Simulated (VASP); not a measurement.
# NaF (Villiaumite): NMR shieldings

Aim: NMR shielding tensors and field gradients of NaF (Villiaumite). The cell is of the rock-salt type, one of the forms listed for this formula. The start is a cell from a database of measured crystal structures.

Method: PBE; plane waves and PAW (Na_pv, F), in the first sound run; inputs show where later runs differ, in VASP 6.6.1.

## (1) Starting point

The structure is cubic, space group Fm-3m (No. 225). The conventional cell has a = 4.640 Å, b = 4.640 Å, c = 4.640 Å, α = 90.00°, β = 90.00°, γ = 90.00°. Na has 6 F at 2.32 Å nearest. Nearest to F lie 6 Na at 2.32 Å. Farther neighbours and most contacts between anions are not listed.

Structure file:

```cif
data_structure
_symmetry_space_group_name_H-M 'P 1'
_symmetry_Int_Tables_number 1
_cell_length_a 3.2810
_cell_length_b 3.2810
_cell_length_c 3.2810
_cell_angle_alpha 60.000
_cell_angle_beta 60.000
_cell_angle_gamma 60.000
_cell_volume 24.97
loop_
_atom_site_label
_atom_site_type_symbol
_atom_site_fract_x
_atom_site_fract_y
_atom_site_fract_z
_atom_site_occupancy
Na1 Na 0.00000 0.00000 0.00000 1
F2 F 0.50000 0.50000 0.50000 1
```

## (2) Ground state

A ground-state run shows first whether the cell has a gap, which the response steps need; its size sets how fine their mesh has to be.

Contents of INCAR:

```
SYSTEM = NaF
PREC = Accurate
ENCUT = 520
EDIFF = 1E-07
NELM = 100
ISMEAR = 0
SIGMA = 0.01
LREAL = .FALSE.
ALGO = Normal
GGA = PE
NBANDS = 13
LORBIT = 11
LWAVE = .FALSE.
LCHARG = .FALSE.
KPAR = 4
```

Contents of POSCAR:

```
NaF
1.0
    0.0000000000      2.3200000000      2.3200000000
    2.3200000000      0.0000000000      2.3200000000
    2.3200000000      2.3200000000      0.0000000000
Na F
1 1
Direct
    0.0000000000      0.0000000000      0.0000000000
    0.5000000000      0.5000000000      0.5000000000
```

Contents of KPOINTS:

```
Automatic mesh
0
Gamma
7 7 7
0 0 0
```

PAW data sets: Na_pv and F (PBE family, release 64).

On the command line:

```sh
> mpirun -np 4 vasp_std
```

Log:

```text
[banner, memory and clock lines left out]
running    4 mpi-ranks, on    1 nodes
 distrk:  each k-point on    1 cores,    4 groups
 distr:  one band on    1 cores,    1 groups

 POSCAR found type information on POSCAR NaF
 POSCAR found :  2 types and       2 ions
 LDA part: xc-table for (Slater+PW92), standard interpolation
 POSCAR, INCAR and KPOINTS ok, starting setup
 FFT: planning ... GRIDC
 FFT: planning ... GRID_SOFT
 FFT: planning ... GRID
 WAVECAR not read
 entering main loop
       N       E                     dE             d eps       ncg     rms          rms(c)
DAV:   1     0.113868635919E+03    0.11387E+03   -0.79738E+03   520   0.132E+03
DAV:   2    -0.347325067374E+01   -0.11734E+03   -0.10821E+03   568   0.346E+02
DAV:   3    -0.940904427644E+01   -0.59358E+01   -0.59229E+01   620   0.763E+01
DAV:   4    -0.945845880438E+01   -0.49415E-01   -0.49411E-01   570   0.740E+00
DAV:   5    -0.945897925896E+01   -0.52045E-03   -0.52045E-03   645   0.789E-01    0.542E+00
DAV:   6    -0.857094436205E+01    0.88803E+00   -0.32752E+00   595   0.159E+01    0.183E+00
DAV:   7    -0.856075433356E+01    0.10190E-01   -0.28128E-02   560   0.215E+00    0.105E+00
DAV:   8    -0.856216172105E+01   -0.14074E-02   -0.28840E-02   525   0.364E+00    0.140E-01
DAV:   9    -0.856286806267E+01   -0.70634E-03   -0.40265E-03   600   0.608E-01    0.114E-01
DAV:  10    -0.856277801381E+01    0.90049E-04   -0.68350E-04   535   0.316E-01    0.134E-02
DAV:  11    -0.856277643872E+01    0.15751E-05   -0.22578E-05   615   0.748E-02    0.287E-03
DAV:  12    -0.856277675839E+01   -0.31968E-06   -0.13970E-06   545   0.156E-02    0.205E-03
DAV:  13    -0.856277658184E+01    0.17655E-06   -0.32246E-07   545   0.522E-03    0.594E-04
DAV:  14    -0.856277653577E+01    0.46075E-07   -0.25780E-08   325   0.247E-03
   1 F= -.85627765E+01 E0= -.85627765E+01  d E =-.264745E-18
```

Elapsed: 5.4 s, on 4 MPI ranks of AMD EPYC 7R43, shared host; peak memory 0.41 GiB; 17 s of CPU time.

The logs omit lines about the potential files and the build; timing stands in the text.

Parts of OUTCAR (step 2):

```text
ion  position               nearest neighbor table
   1  0.000  0.000  0.000-   2 2.32   2 2.32   2 2.32   2 2.32   2 2.32   2 2.32
   2  0.500  0.500  0.500-   1 2.32   1 2.32   1 2.32   1 2.32   1 2.32   1 2.32

  LATTYP: Found a face centered cubic cell.
 ALAT       =     4.6400000000

 Subroutine GETGRP returns: Found 48 space group operations
 (whereof 48 operations were pure point group operations)

The static configuration has the point symmetry O_h .

 Found     20 irreducible k-points:

   k-points           NKPTS =     20   k-points in BZ     NKDIM =     20   number of bands    NBANDS=     13

   dimension x,y,z NGX =    24 NGY =   24 NGZ =   24
   dimension x,y,z NGXF=    48 NGYF=   48 NGZF=   48

   ENCUT  =  520.0 eV  38.22 Ry    6.18 a.u.   6.10  6.10  6.10*2*pi/ulx,y,z

   NELECT =      14.0000    total number of electrons

 k-points in reciprocal lattice and weights: Automatic mesh
   0.00000000  0.00000000  0.00000000       0.003
   0.14285714  0.00000000  0.00000000       0.023
   0.28571429  0.00000000  0.00000000       0.023
   0.42857143  0.00000000  0.00000000       0.023
   0.14285714  0.14285714  0.00000000       0.017
   0.28571429  0.14285714  0.00000000       0.070
   0.42857143  0.14285714  0.00000000       0.070
  -0.42857143  0.14285714  0.00000000       0.070
  -0.28571429  0.14285714  0.00000000       0.070
[...]
-0.42857143  0.42857143  0.14285714       0.070
  -0.28571429  0.42857143  0.14285714       0.070

 average (electrostatic) potential at core
       1 -46.9119       2 -77.4413

 E-fermi :  -2.0436

 k-point     1 :       0.0000    0.0000    0.0000
  band No.  band energies     occupation
    ...
      3     -21.0593      2.00000
      4     -21.0593      2.00000
      5      -2.1010      2.00000
      6      -2.1010      2.00000
      7      -2.1010      2.00000
      8       4.1776      0.00000
      9      16.8475      0.00000
     10      16.8475      0.00000
     11      16.8476      0.00000
     12      19.7029      0.00000
    ...

 k-point     2 :       0.1429    0.0000    0.0000
  band No.  band energies     occupation
    ...
      3     -21.0616      2.00000
      4     -20.7906      2.00000
      5      -2.4727      2.00000
      6      -2.1495      2.00000
      7      -2.1494      2.00000
      8       4.8760      0.00000
      9      14.7965      0.00000
     10      17.1503      0.00000
     11      17.1504      0.00000
     12      21.1749      0.00000
    ...

 k-point     3 :       0.2857    0.0000    0.0000
  band No.  band energies     occupation
    ...
      3     -21.0667      2.00000
      4     -20.4891      2.00000
      5      -3.1580      2.00000
      6      -2.2566      2.00000
      7      -2.2566      2.00000
      8       6.4827      0.00000
      9      12.5063      0.00000
     10      17.7345      0.00000
     11      17.7345      0.00000
     12      20.5526      0.00000
    ...

  Total        0.2818902      0.2818902      0.2818902      0.0000000     -0.0000000      0.0000000
  in kB       18.0840855     18.0840855     18.0840855      0.0000000     -0.0000000      0.0000000
  external PRESSURE =      18.0840855 kB  Pullay stress =       0.0000000 kB

  energy-cutoff  :      520.00
  volume of cell :       24.97
      direct lattice vectors                 reciprocal lattice vectors
     0.000000000  2.320000000  2.320000000    -0.215517241  0.215517241  0.215517241
     2.320000000  0.000000000  2.320000000     0.215517241 -0.215517241  0.215517241
     2.320000000  2.320000000  0.000000000     0.215517241  0.215517241 -0.215517241

 POSITION                                       TOTAL-FORCE (eV/Angst)
 -----------------------------------------------------------------------------------
      0.00000      0.00000      0.00000         0.000000     -0.000000     -0.000000
      2.32000      2.32000      2.32000        -0.000000      0.000000      0.000000
 -----------------------------------------------------------------------------------
    total drift:                                0.000000     -0.000000      0.000000

  FREE ENERGIE OF THE ION-ELECTRON SYSTEM (eV)
  ---------------------------------------------------
  free  energy   TOTEN  =        -8.5627765358 eV

  energy  without entropy=       -8.5627765358  energy(sigma->0) =       -8.56277654

 total charge
# of ion       s       p       d       tot
------------------------------------------
    1        0.050   5.994   0.000   6.044
    2        1.729   4.381   0.000   6.110
--------------------------------------------------
tot          1.778  10.375   0.000  12.154

[... 3 further parts left out ...]
```

The gap is read on the k-mesh alone, so it is an upper bound where the band edges lie off the mesh.

Numbers from this step:

```
free energy (TOTEN)            : -8.563 eV
Fermi energy                   : -2.044 eV
pressure                       : 1.808 GPa
gap on the k-mesh              : 6.279 eV
least direct gap on the k-mesh : 6.279 eV
```

The cell has a gap of 6.28 eV on this mesh.

[end of part 1 of 3]

[Lines on the potential files, build, host, timing and source positions are cut from VASP's logs without a mark.]

[Logs are printed without paths, hosts, clocks, repeated set-up lines and the standing remarks that a program may print on its own settings, such as how far it seeks lower states.]

[Hosts, paths, dates, database ids (printed as entryN), source tags and the programs' standing remarks are cut or masked in the printed files.]
